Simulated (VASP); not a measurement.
# Ba2ScNbO6 (Fm-3m) in VASP: further runs, part 2 of 2

VASP 6.6.1. The steps go on from the part before.

## (3) Single point, r2SCAN

This run uses another cell than the first one, of 13.98 Å³/atom.

POSCAR reads:

```
Ba2ScNbO6
1.0
    0.0000000000      4.1188834914      4.1188834914
    4.1188834914      0.0000000000      4.1188834914
    4.1188834914      4.1188834914      0.0000000000
Ba Sc Nb O
2 1 1 6
Direct
    0.2500000000      0.2500000000      0.2500000000
    0.7500000000      0.7500000000      0.7500000000
    0.5000000000      0.5000000000      0.5000000000
    0.0000000000      0.0000000000      0.0000000000
    0.7571501295      0.2428498705      0.2428498705
    0.2428498705      0.7571501295      0.7571501295
    0.2428498705      0.7571501295      0.2428498705
    0.7571501295      0.2428498705      0.7571501295
    0.2428498705      0.2428498705      0.7571501295
    0.7571501295      0.7571501295      0.2428498705
```

INCAR.step1 reads:

```
SYSTEM = Ba2ScNbO6
PREC = Accurate ; ENCUT = 520
ISMEAR = 0 ; SIGMA = 0.02
LREAL = .False. ; LASPH = .True.
NELM = 60 ; NBANDS = 51
GGA = PE ; ALGO = Normal
EDIFF = 1E-4 ; LWAVE = .True.
LCHARG = .False.
```

INCAR.step2 reads:

```
SYSTEM = Ba2ScNbO6
PREC = Accurate ; ENCUT = 520
EDIFF = 1E-6 ; ISMEAR = 0
SIGMA = 0.02 ; LREAL = .False.
LASPH = .True. ; NELM = 60
ALGO = Normal ; ISIF = 2
LWAVE = .False. ; LCHARG = .True.
METAGGA = R2SCAN ; LMIXTAU = .True.
LELF = .True. ; LVHAR = .True.
NBANDS = 51 ; ISTART = 1
```

KPOINTS reads:

```
Automatic mesh
0
Gamma
  6 6 6
  0 0 0
```

Potentials or basis: VASP PAW PBE potentials, release 64 (Ba_sv, Sc_sv, Nb_sv, O).

Run with:

```sh
$ cat potpaw_PBE.64/Ba_sv/POTCAR potpaw_PBE.64/Sc_sv/POTCAR potpaw_PBE.64/Nb_sv/POTCAR potpaw_PBE.64/O/POTCAR > POTCAR
$ cp INCAR.step1 INCAR
$ mpirun -np 1 vasp_std > vasp.out
$ cp INCAR.step2 INCAR
$ mpirun -np 1 vasp_std > vasp.out
```

OUTCAR:

```text
SYSTEM = Ba2ScNbO6
   PREC = Accurate
   ENCUT = 520
   EDIFF = 1E-6
   ISMEAR = 0
   LREAL = .False.
   LASPH = .True.
   NELM = 60
   ISIF = 2
   METAGGA = R2SCAN
   ISTART = 1

 ion  position               nearest neighbor table
   1  0.250  0.250  0.250-   5 2.91   8 2.91  10 2.91   6 2.91   7 2.91  10 2.91   6 2.91   8 2.91
                             9 2.91   5 2.91   7 2.91   9 2.91   3 3.57   4 3.57   4 3.57   4 3.57
   2  0.750  0.750  0.750-   6 2.91   8 2.91  10 2.91   5 2.91   7 2.91  10 2.91   5 2.91   8 2.91
                             9 2.91   6 2.91   7 2.91   9 2.91   4 3.57   3 3.57   3 3.57   4 3.57
   3  0.500  0.500  0.500-   5 2.12   6 2.12   7 2.12   8 2.12   9 2.12  10 2.12   1 3.57   1 3.57
                             1 3.57   2 3.57   1 3.57   2 3.57   2 3.57   2 3.57
   4  0.000  0.000  0.000-   5 2.00   6 2.00   7 2.00   8 2.00   9 2.00  10 2.00   2 3.57   2 3.57
                             1 3.57   2 3.57   2 3.57   1 3.57   1 3.57   1 3.57
   5  0.757  0.243  0.243-   4 2.00   3 2.12   1 2.91   2 2.91   2 2.91   1 2.91
   6  0.243  0.757  0.757-   4 2.00   3 2.12   2 2.91   2 2.91   1 2.91   1 2.91
   7  0.243  0.757  0.243-   4 2.00   3 2.12   1 2.91   2 2.91   2 2.91   1 2.91
   8  0.757  0.243  0.757-   4 2.00   3 2.12   2 2.91   2 2.91   1 2.91   1 2.91
[... 1063 lines left out ...]
     51      11.2708      0.00000

------------------------ aborting loop because EDIFF is reached ----------------------------------------

  FORCE on cell =-STRESS in cart. coord.  units (eV):
  Direction    XX          YY          ZZ          XY          YZ          ZX
  --------------------------------------------------------------------------------------
  -------------------------------------------------------------------------------------
  Total        1.2434948      1.2434948      1.2434948     -0.0000000      0.0000000     -0.0000000
  in kB       14.2556173     14.2556173     14.2556173     -0.0000000      0.0000000     -0.0000000
  external PRESSURE =      14.2556173 kB  Pullay stress =       0.0000000 kB

 VOLUME and BASIS-vectors are now :
 -----------------------------------------------------------------------------
  energy-cutoff  :      520.00
  volume of cell :      139.76
      direct lattice vectors                 reciprocal lattice vectors
     0.000000000  4.118883491  4.118883491    -0.121392120  0.121392120  0.121392120
     4.118883491  0.000000000  4.118883491     0.121392120 -0.121392120  0.121392120
     4.118883491  4.118883491  0.000000000     0.121392120  0.121392120 -0.121392120

 POSITION                                       TOTAL-FORCE (eV/Angst)
 -----------------------------------------------------------------------------------
      2.05944      2.05944      2.05944        -0.000000     -0.000000      0.000000
      6.17833      6.17833      6.17833        -0.000000     -0.000000     -0.000000
      4.11888      4.11888      4.11888        -0.000000     -0.000000      0.000000
      0.00000      0.00000      0.00000        -0.000000     -0.000000      0.000000
      2.00054      4.11888      4.11888        -0.066262     -0.000000      0.000000
      6.23723      4.11888      4.11888         0.066262     -0.000000      0.000000
      4.11888      2.00054      4.11888        -0.000000     -0.066262      0.000000
      4.11888      6.23723      4.11888        -0.000000      0.066262      0.000000
      4.11888      4.11888      2.00054        -0.000000     -0.000000     -0.066262
      4.11888      4.11888      6.23723        -0.000000     -0.000000      0.066262
 -----------------------------------------------------------------------------------
    total drift:                                0.000000      0.000000      0.000000

  FREE ENERGIE OF THE ION-ELECTRON SYSTEM (eV)
  ---------------------------------------------------
  free  energy   TOTEN  =      -159.0728462641 eV

  energy  without entropy=     -159.0728462641  energy(sigma->0) =     -159.07284626
```

OUTCAR.step1:

```text
SYSTEM = Ba2ScNbO6
   PREC = Accurate
   ENCUT = 520
   ISMEAR = 0
   LREAL = .False.
   LASPH = .True.
[... 1110 lines left out ...]
      4.11888      6.23723      4.11888         0.000000     -0.052387      0.000000
      4.11888      4.11888      2.00054         0.000000     -0.000000      0.052387
      4.11888      4.11888      6.23723         0.000000     -0.000000     -0.052387
 -----------------------------------------------------------------------------------
    total drift:                                0.000000      0.000000      0.000000

  FREE ENERGIE OF THE ION-ELECTRON SYSTEM (eV)
  ---------------------------------------------------
  free  energy   TOTEN  =       -81.1337106833 eV

  energy  without entropy=      -81.1337106833  energy(sigma->0) =      -81.13371068
```

OSZICAR.step1:

```text
N       E                     dE             d eps       ncg     rms          rms(c)
DAV:   1     0.106854782265E+04    0.10685E+04   -0.39191E+04  1632   0.159E+03
DAV:   2     0.592333114357E+02   -0.10093E+04   -0.96191E+03  1785   0.523E+02
DAV:   3    -0.895395605333E+02   -0.14877E+03   -0.14174E+03  2528   0.189E+02
DAV:   4    -0.978725653504E+02   -0.83330E+01   -0.82931E+01  2864   0.499E+01
DAV:   5    -0.981574699430E+02   -0.28490E+00   -0.28440E+00  2608   0.785E+00    0.271E+01
DAV:   6    -0.812334789961E+02    0.16924E+02   -0.91034E+01  2536   0.518E+01    0.120E+01
DAV:   7    -0.811974128756E+02    0.36066E-01   -0.85064E+00  2928   0.139E+01    0.638E+00
DAV:   8    -0.811230737327E+02    0.74339E-01   -0.76070E-01  2600   0.582E+00    0.138E+00
DAV:   9    -0.811304737054E+02   -0.74000E-02   -0.57651E-02  2688   0.128E+00    0.658E-01
DAV:  10    -0.811338195050E+02   -0.33458E-02   -0.21169E-02  2576   0.952E-01    0.937E-02
DAV:  11    -0.811336479402E+02    0.17156E-03   -0.14571E-03  2496   0.267E-01    0.656E-02
DAV:  12    -0.811337106833E+02   -0.62743E-04   -0.13403E-04  1328   0.824E-02
   1 F= -.81133711E+02 E0= -.81133711E+02  d E =-.479948E-60
```

Run time: 11 min. Hardware: 1 thread of Intel Xeon Platinum 8488C (Sapphire Rapids), shared host; peak memory 0.43 GiB.

Results:

- Free energy: -159.0728 eV
- Pressure: 1.4 GPa
- Largest force: 0.066 eV/Å
- Band gap on the k mesh: 3.18 eV

Forces in eV/Å, atoms in the order of the input:
```
Ba   0.000  0.000  0.000
Ba   0.000  0.000  0.000
Sc   0.000  0.000  0.000
Nb   0.000  0.000  0.000
O   -0.066  0.000  0.000
O    0.066  0.000  0.000
O    0.000 -0.066  0.000
O    0.000  0.066  0.000
O    0.000  0.000 -0.066
O    0.000  0.000  0.066
```

Levels at points of the mesh, in eV from the valence-band top:
| k point | band 37 | band 38 | band 39 | band 40 | band 41 | band 42 | band 43 | band 44 |
| --- | --- | --- | --- | --- | --- | --- | --- | --- |
| (0.00, 0.00, 0.00) | -0.26 | 0.00 | 0.00 | 0.00 | 3.18 | 3.18 | 3.18 | 5.33 |
| (0.50, 0.00, 0.00) | -0.67 | -0.64 | -0.64 | -0.45 | 4.26 | 4.26 | 4.30 | 5.56 |
| (0.50, 0.50, 0.00) | -0.95 | -0.63 | -0.63 | -0.08 | 3.30 | 4.76 | 4.76 | 6.00 |

Caveat: the PAW data sets were made with another functional, which shifts forces and pressure a little; spin-orbit coupling is left out, which moves the levels of the heavy elements.

## (4) Single point, r2SCAN

This run uses another cell than the first one, of 13.98 Å³/atom.

POSCAR is that of step 3.

INCAR.step1 reads:

```
  PREC = Accurate
  ENCUT = 520
  ISMEAR = 0
  SIGMA = 0.02
  LREAL = F
  LASPH = T
  NELM = 80
  NBANDS = 51
  GGA = PE
  ALGO = Normal
  EDIFF = 1E-4
  LWAVE = T
  LCHARG = F
```

INCAR.step2 reads:

```
  PREC = Accurate
  ENCUT = 520
  EDIFF = 1E-6
  ISMEAR = 0
  SIGMA = 0.02
  LREAL = F
  LASPH = T
  NELM = 80
  ALGO = Normal
  ISIF = 2
  LWAVE = F
  LCHARG = F
  METAGGA = R2SCAN
  LMIXTAU = T
  NBANDS = 51
  ISTART = 1
```

KPOINTS reads:

```
Automatic mesh
0
Gamma
  6 6 6
```

Run with:

```sh
$ cat potpaw_PBE.64/Ba_sv/POTCAR potpaw_PBE.64/Sc_sv/POTCAR potpaw_PBE.64/Nb_sv/POTCAR potpaw_PBE.64/O/POTCAR > POTCAR
$ cp INCAR.step1 INCAR
$ mpirun -np 1 vasp_std > vasp.out
$ cp INCAR.step2 INCAR
$ mpirun -np 1 vasp_std > vasp.out
```

It took 11 min on 1 thread of Intel Xeon Platinum 8488C (Sapphire Rapids), shared host; peak memory 0.43 GiB.

The run converged. Its results:

```yaml
Free_energy: -159.0728 eV
Pressure: 1.4 GPa
Largest_force: 0.066 eV/Å
Band_gap_on_the_k_mesh: 3.18 eV
```

Forces in eV/Å, atoms in the order of the input:
```
Ba   0.000  0.000  0.000
Ba   0.000  0.000  0.000
Sc   0.000  0.000  0.000
Nb   0.000  0.000  0.000
O   -0.066  0.000  0.000
O    0.066  0.000  0.000
O    0.000 -0.066  0.000
O    0.000  0.066  0.000
O    0.000  0.000 -0.066
O    0.000  0.000  0.066
```

Levels at points of the mesh, in eV from the valence-band top:
| k point | band 38 | band 39 | band 40 | band 41 | band 42 | band 43 |
| --- | --- | --- | --- | --- | --- | --- |
| (0.00, 0.00, 0.00) | 0.00 | 0.00 | 0.00 | 3.18 | 3.18 | 3.18 |
| (0.50, 0.00, 0.00) | -0.64 | -0.64 | -0.45 | 4.26 | 4.26 | 4.30 |
| (0.50, 0.50, 0.00) | -0.63 | -0.63 | -0.08 | 3.30 | 4.76 | 4.76 |

Caveat: the PAW data sets were made with another functional, which shifts forces and pressure a little; spin-orbit coupling is left out, which moves the levels of the heavy elements. A k mesh can miss the band edges.
